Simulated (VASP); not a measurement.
# LaS (Fm-3m) in VASP: single point with PBEsol

Aim: the single point of LaS with PBEsol.

All numbers are computed with VASP 6.6.1; they aren't measurements. Logs are shortened: lines on timing, memory, paths and dates and some standing lists are left out, and cuts for length are marked.

### 1 The cell of the first run

It takes space group Fm-3m (No. 225, cubic). The conventional cell has a = 5.805 Å, b = 5.805 Å, c = 5.805 Å, α = 90.00°, β = 90.00°, γ = 90.00°. La (site symmetry m-3m) has 6 S at 2.90 Å within 3.8 Å. S (site symmetry m-3m) has 6 La at 2.90 Å within 3.8 Å.

### 2 Single point, PBEsol

POSCAR

```
LaS
1.0
    0.0000000000      2.9025730145      2.9025730145
    2.9025730145      0.0000000000      2.9025730145
    2.9025730145      2.9025730145      0.0000000000
La S
1 1
Direct
    0.0000000000      0.0000000000      0.0000000000
    0.5000000000      0.5000000000      0.5000000000
```

INCAR.step1

```
PREC     = Accurate       # precision mode
ENCUT    = 400            # plane-wave cutoff, eV
EDIFF    = 1E-6           # SCF threshold, eV
ISMEAR   = 0              # smearing method
SIGMA    = 0.1            # smearing width, eV
LREAL    = F              # projectors in reciprocal space
LASPH    = T              # aspherical terms in the spheres
NELM     = 200            # most SCF steps
ALGO     = Normal         # electronic algorithm
ISIF     = 2              # what is computed and relaxed
LWAVE    = F              # write WAVECAR
LCHARG   = T              # write CHGCAR
LMAXMIX  = 6              # l up to which the mixer works
GGA      = PS             # functional
NBANDS   = 16             # bands
GGA_COMPAT= F            
NEDOS    = 2001           # points of the DOS
LORBIT   = 11             # projections on sites
```

KPOINTS.step1

```
regular mesh
0
Gamma
  12 12 12
```

INCAR.step2

```
PREC     = Accurate       # precision mode
ENCUT    = 400            # plane-wave cutoff, eV
EDIFF    = 1E-6           # SCF threshold, eV
ISMEAR   = -5             # smearing method
SIGMA    = 0.1            # smearing width, eV
LREAL    = F              # projectors in reciprocal space
LASPH    = T              # aspherical terms in the spheres
NELM     = 200            # most SCF steps
ALGO     = Normal         # electronic algorithm
ISIF     = 2              # what is computed and relaxed
LWAVE    = F              # write WAVECAR
LCHARG   = F              # write CHGCAR
LMAXMIX  = 6              # l up to which the mixer works
GGA      = PS             # functional
LORBIT   = 11             # projections on sites
NEDOS    = 1001           # points of the DOS
ICHARG   = 11             # starting density
GGA_COMPAT= F
```

KPOINTS.step2

```
regular mesh
0
Gamma
  18 18 18
```

Potentials or basis: VASP PAW PBE potentials, release 64 (La, S).

On the command line:

```bash
> cat potpaw_PBE.64/La/POTCAR potpaw_PBE.64/S/POTCAR > POTCAR
> cp INCAR.step1 INCAR
> cp KPOINTS.step1 KPOINTS
> mpirun -np 1 vasp_std > vasp.out
> cp INCAR.step2 INCAR
> cp KPOINTS.step2 KPOINTS
> mpirun -np 1 vasp_std > vasp.out
```

OUTCAR:

```text
PREC = Accurate
   ENCUT = 400
   EDIFF = 1E-6
   ISMEAR = -5
   LREAL = F
   LASPH = T
   NELM = 200
   ISIF = 2
   GGA = PS
   LORBIT = 11
   ICHARG = 11

 ion  position               nearest neighbor table
   1  0.000  0.000  0.000-   2 2.90   2 2.90   2 2.90   2 2.90   2 2.90   2 2.90
   2  0.500  0.500  0.500-   1 2.90   1 2.90   1 2.90   1 2.90   1 2.90   1 2.90

  LATTYP: Found a face centered cubic cell.
 ALAT       =     5.8051460290

  Lattice vectors:

 A1 = (   0.0000000000,   2.9025730145,   2.9025730145)
 A2 = (   2.9025730145,   0.0000000000,   2.9025730145)
 A3 = (   2.9025730145,   2.9025730145,   0.0000000000)

Analysis of symmetry for initial positions (statically):
=====================================================================
 Subroutine PRICEL returns:
 Original cell was already a primitive cell.

 Routine SETGRP: Setting up the symmetry group for a
 face centered cubic supercell.

 Subroutine GETGRP returns: Found 48 space group operations
 (whereof 48 operations were pure point group operations)
 out of a pool of 48 trial point group operations.

The static configuration has the point symmetry O_h .

Analysis of symmetry for dynamics (positions and initial velocities):
=====================================================================
 Subroutine PRICEL returns:
 Original cell was already a primitive cell.

 Routine SETGRP: Setting up the symmetry group for a
 face centered cubic supercell.

 Subroutine GETGRP returns: Found 48 space group operations
 (whereof 48 operations were pure point group operations)
 out of a pool of 48 trial point group operations.

The dynamic configuration has the point symmetry O_h .

 Subroutine INISYM returns: Found 48 space group operations
 (whereof 48 operations are pure point group operations),
 and found     1 'primitive' translations

----------------------------------------------------------------------------------------

                                     Primitive cell

  volume of cell :      48.9079

  direct lattice vectors                    reciprocal lattice vectors
     0.000000000  2.902573015  2.902573015    -0.172260955  0.172260955  0.172260955
     2.902573015  0.000000000  2.902573015     0.172260955 -0.172260955  0.172260955
     2.902573015  2.902573015  0.000000000     0.172260955  0.172260955 -0.172260955

  length of vectors
     4.104858123  4.104858123  4.104858123     0.298364727  0.298364727  0.298364727

  position of ions in fractional coordinates (direct lattice)
     0.000000000  0.000000000  0.000000000
     0.500000000  0.500000000  0.500000000

  ion indices of the primitive-cell ions
   primitive index   ion index
                 1           1
                 2           2

----------------------------------------------------------------------------------------

 KPOINTS: regular mesh

Automatic generation of k-mesh.
 Grid dimensions read from file:
 generate k-points for:   18   18   18

 Generating k-lattice:

  Cartesian coordinates                     Fractional coordinates (reciprocal lattice)
    -0.009570053  0.009570053  0.009570053     0.055555556  0.000000000  0.000000000
     0.009570053 -0.009570053  0.009570053     0.000000000  0.055555556  0.000000000
     0.009570053  0.009570053 -0.009570053     0.000000000  0.000000000  0.055555556

  Length of vectors
     0.016575818  0.016575818  0.016575818

  Shift w.r.t. Gamma in fractional coordinates (k-lattice)
     0.000000000  0.000000000  0.000000000

 TETIRR: Found    806 inequivalent tetrahedra from    34992

 Subroutine IBZKPT returns following result:
 ===========================================

 Found    195 irreducible k-points:

 Following reciprocal coordinates:
            Coordinates               Weight
  0.000000  0.000000  0.000000      1.000000
  0.055556  0.000000  0.000000      8.000000
  0.111111  0.000000  0.000000      8.000000
  0.166667  0.000000  0.000000      8.000000
  0.222222  0.000000  0.000000      8.000000
  0.277778  0.000000  0.000000      8.000000
[... 16 lines left out ...]
 -0.277778  0.055556  0.000000     24.000000
 -0.222222  0.055556  0.000000     24.000000
 [... further k-points ...]
   k-points           NKPTS =    195   k-points in BZ     NKDIM =    195   number of bands    NBANDS=     12
   number of dos      NEDOS =   1001   number of ions     NIONS =      2
   total plane-waves  NPLWV =  21952
   dimension x,y,z NGX =    28 NGY =   28 NGZ =   28
   dimension x,y,z NGXF=    56 NGYF=   56 NGZF=   56
   ions per type =               1   1
   NGX,Y,Z   is equivalent  to a cutoff of  11.34, 11.34, 11.34 a.u.
   NGXF,Y,Z  is equivalent  to a cutoff of  22.68, 22.68, 22.68 a.u.
 SYSTEM =  unknown system
   PREC   = accura    normal or accurate (medium, high low for compatibility)
   ISTART =      0    job   : 0-new  1-cont  2-samecut
   ICHARG =     11    charge: 1-file 2-atom 10-const
   ISPIN  =      1    spin polarized calculation?
   LNONCOLLINEAR =      F non collinear calculations
   LSORBIT =      F    spin-orbit coupling
   LASPH  =      T    aspherical Exc in radial PAW
   ENCUT  =  400.0 eV  29.40 Ry    5.42 a.u.   6.69  6.69  6.69*2*pi/ulx,y,z
   NELM   =    200;   NELMIN=  2; NELMDL=  0     # of ELM steps
   EDIFF  = 0.1E-05   stopping-criterion for ELM
   LREAL  =      F    real-space projection
   EDIFFG = 0.1E-04   stopping-criterion for IOM
   NSW    =      0    number of steps for IOM
   IBRION =     -1    ionic relax: 0-MD 1-quasi-New 2-CG
   NFREE  =      0    steps in history (QN), initial steepest desc. (CG)
   ISIF   =      2    stress and relaxation
   ISYM   =      2    0-nonsym 1-usesym 2-fastsym
   POTIM  = 0.5000    time-step for ionic-motion
   TEBEG  =    0.0;   TEEND  =   0.0 temperature during run
   PSTRESS=    0.0 pullay stress
   NELECT =      17.0000    total number of electrons
   NUPDOWN=      -1.0000    fix difference up-down
   EMIN   =  10.00;   EMAX   =-10.00  energy-range for DOS
   EFERMI =   0.00;   METHOD = LEGACY
   ISMEAR =    -5;   SIGMA  =   0.10  broadening in eV -4-tet -1-fermi 0-gaus
   EFERMI_NEDOS =   21; number of points for ismear=-14 and -15
   IALGO  =     38    algorithm
   IMIX   =      4    mixing-type and parameters
     AMIX     =   0.40;   BMIX     =  1.00
     AMIX_MAG =   1.60;   BMIX_MAG =  1.00
  volume/ion in A,a.u.               =      24.45       165.02
  Fermi-wavevector in a.u.,A,eV,Ry     =   1.151060  2.175188 18.026893  1.324939
  Thomas-Fermi vector in A             =   2.287720
   LORBIT       =     11    0 simple, 1 ext, 2 COOP (PROOUT), +10 PAW based schemes
   GGA     = PS    functional components
   LHFCALC =     F    Hartree Fock is set to
   AEXX    =    0.0000 exact exchange contribution
   IVDW    =     0    specifies the selected vdW correction
   LEPSILON=     F    determine dielectric tensor
   LRPA    =     F    only Hartree local field effects (RPA)
 non-spin polarized calculation
 Fermi weights with tetrahedron method with Bloechl corrections
  energy-cutoff  :      400.00
  volume of cell :       48.91
 maximum number of plane-waves:       911

 number of electron      16.9999996 magnetization

 Free energy of the ion-electron system (eV)
  ---------------------------------------------------
  ext. energy  EPLUGINS =         0.00000000
  ---------------------------------------------------
  free energy    TOTEN  =       -14.19899850 eV

  energy without entropy =      -14.19899850  energy(sigma->0) =      -14.19899850

 E-fermi :   9.0179     XC(G=0): -10.3537

 val. band max:        9.0350405883   @ k =  -0.1111   0.1111   0.0000
 cond. band min:       9.0273196084   @ k =  -0.3889   0.3333   0.1111
 fundamental gap:     -0.0077209798
 Fermi energy:         9.0179421784

 k-point     1 :       0.0000    0.0000    0.0000
  band No.  band energies     occupation
      1     -23.9135      2.00000
      2      -7.4146      2.00000
      3      -7.4146      2.00000
      4      -7.4146      2.00000
      5      -4.8776      2.00000
      6       5.7933      2.00000
      7       5.7933      2.00000
      8       5.7933      2.00000
      9       9.1851      0.00000
     10       9.1851      0.00000
     11       9.1852      0.00000
     12      10.1992      0.00000

 k-point     2 :       0.0556    0.0000    0.0000
  band No.  band energies     occupation
      1     -23.9108      2.00000
      2      -7.4783      2.00000
      3      -7.4166      2.00000
      4      -7.4166      2.00000
      5      -4.8063      2.00000
      6       5.6749      2.00000
      7       5.7205      2.00000
      8       5.7205      2.00000
      9       9.1664     -0.08639
     10       9.2331      0.00000
     11       9.2331      0.00000
     12      10.2982      0.00000

 k-point     3 :       0.1111    0.0000    0.0000
  band No.  band energies     occupation
      1     -23.9033      2.00000
      2      -7.6457      2.00000
      3      -7.4221      2.00000
      4      -7.4221      2.00000
      5      -4.6166      2.00000
      6       5.3639      2.00000
      7       5.5279      2.00000
      8       5.5279      2.00000
      9       9.1359     -0.20805
     10       9.3709      0.00000
     11       9.3709      0.00000
     12      10.5445      0.00000
[... 286 lines left out ...]
 k-point    23 :      -0.2778    0.0556    0.0000
  band No.  band energies     occupation
      1     -23.8554      2.00000
      2      -8.3904      2.00000
      3      -7.4932      2.00000
      4      -7.4415      2.00000
      5      -3.7206      2.00000
      6       3.9169      2.00000
      7       4.5631      2.00000
      8       4.8484      2.00000
      9       9.3899      0.00000
     10      10.0970      0.00000
     11      10.4290      0.00000
     12      10.9480      0.00000

 k-point    24 :      -0.2222    0.0556    0.0000
  band No.  band energies     occupation
      1     -23.8704      2.00000
      2      -8.1854      2.00000
      3      -7.4818      2.00000
      4      -7.4296      2.00000
      5      -3.9710      2.00000
      6       4.2818      2.00000
      7       4.7808      2.00000
      8       5.1149      2.00000
      9       9.1990     -0.13231
     10       9.8183      0.00000
     11      10.1938      0.00000
     12      10.8978      0.00000

 [... further k-points ...]

------------------------ aborting loop because EDIFF is reached ----------------------------------------

  FORCE on cell =-STRESS in cart. coord.  units (eV):
  Direction    XX          YY          ZZ          XY          YZ          ZX
  --------------------------------------------------------------------------------------
  -------------------------------------------------------------------------------------
  Total       -0.0299674     -0.0299674     -0.0299674      0.0000000      0.0000000      0.0000000
  in kB       -0.9817046     -0.9817046     -0.9817046      0.0000000      0.0000000      0.0000000
  external PRESSURE =      -0.9817046 kB  Pullay stress =       0.0000000 kB

 VOLUME and BASIS-vectors are now :
 -----------------------------------------------------------------------------
  energy-cutoff  :      400.00
  volume of cell :       48.91
      direct lattice vectors                 reciprocal lattice vectors
     0.000000000  2.902573015  2.902573015    -0.172260955  0.172260955  0.172260955
     2.902573015  0.000000000  2.902573015     0.172260955 -0.172260955  0.172260955
     2.902573015  2.902573015  0.000000000     0.172260955  0.172260955 -0.172260955

 POSITION                                       TOTAL-FORCE (eV/Angst)
 -----------------------------------------------------------------------------------
      0.00000      0.00000      0.00000        -0.000000     -0.000000     -0.000000
      2.90257      2.90257      2.90257         0.000000      0.000000      0.000000
 -----------------------------------------------------------------------------------
    total drift:                                0.000000      0.000000      0.000000

  FREE ENERGIE OF THE ION-ELECTRON SYSTEM (eV)
  ---------------------------------------------------
  free  energy   TOTEN  =       -14.1989985026 eV

  energy  without entropy=      -14.1989985026  energy(sigma->0) =      -14.19899850

 total charge

# of ion       s       p       d       f       tot
--------------------------------------------------
    1        2.022   5.634   0.762   0.180   8.597
    2        1.318   2.420   0.000   0.000   3.738
--------------------------------------------------
tot          3.340   8.054   0.762   0.180  12.335
```

Wall time 4.2 min (1 thread of Intel Xeon 8259CL, shared host); peak memory 0.24 GiB.

What came out:

```yaml
Valence_electrons_inside_the_program's_atomic_spheres: La 8.60; S 3.74
```

Levels at points of the mesh, in eV from the Fermi level:
```tsv
k point	band 5	band 6	band 7	band 8	band 9	band 10	band 11	band 12
(0.00, 0.00, 0.00)	-13.90	-3.22	-3.22	-3.22	0.17	0.17	0.17	1.18
(0.50, 0.00, 0.00)	-12.23	-5.82	-4.78	-4.78	1.23	1.67	1.67	2.06
(0.50, 0.50, 0.00)	-13.79	-3.59	-3.25	-3.25	-1.97	1.88	1.89	2.02
```

Caveat: the PAW data sets were made with another functional, which shifts forces and pressure a little; spin-orbit coupling is left out, which moves the levels of the heavy elements; tetrahedron occupations give inexact forces and stress in metals.
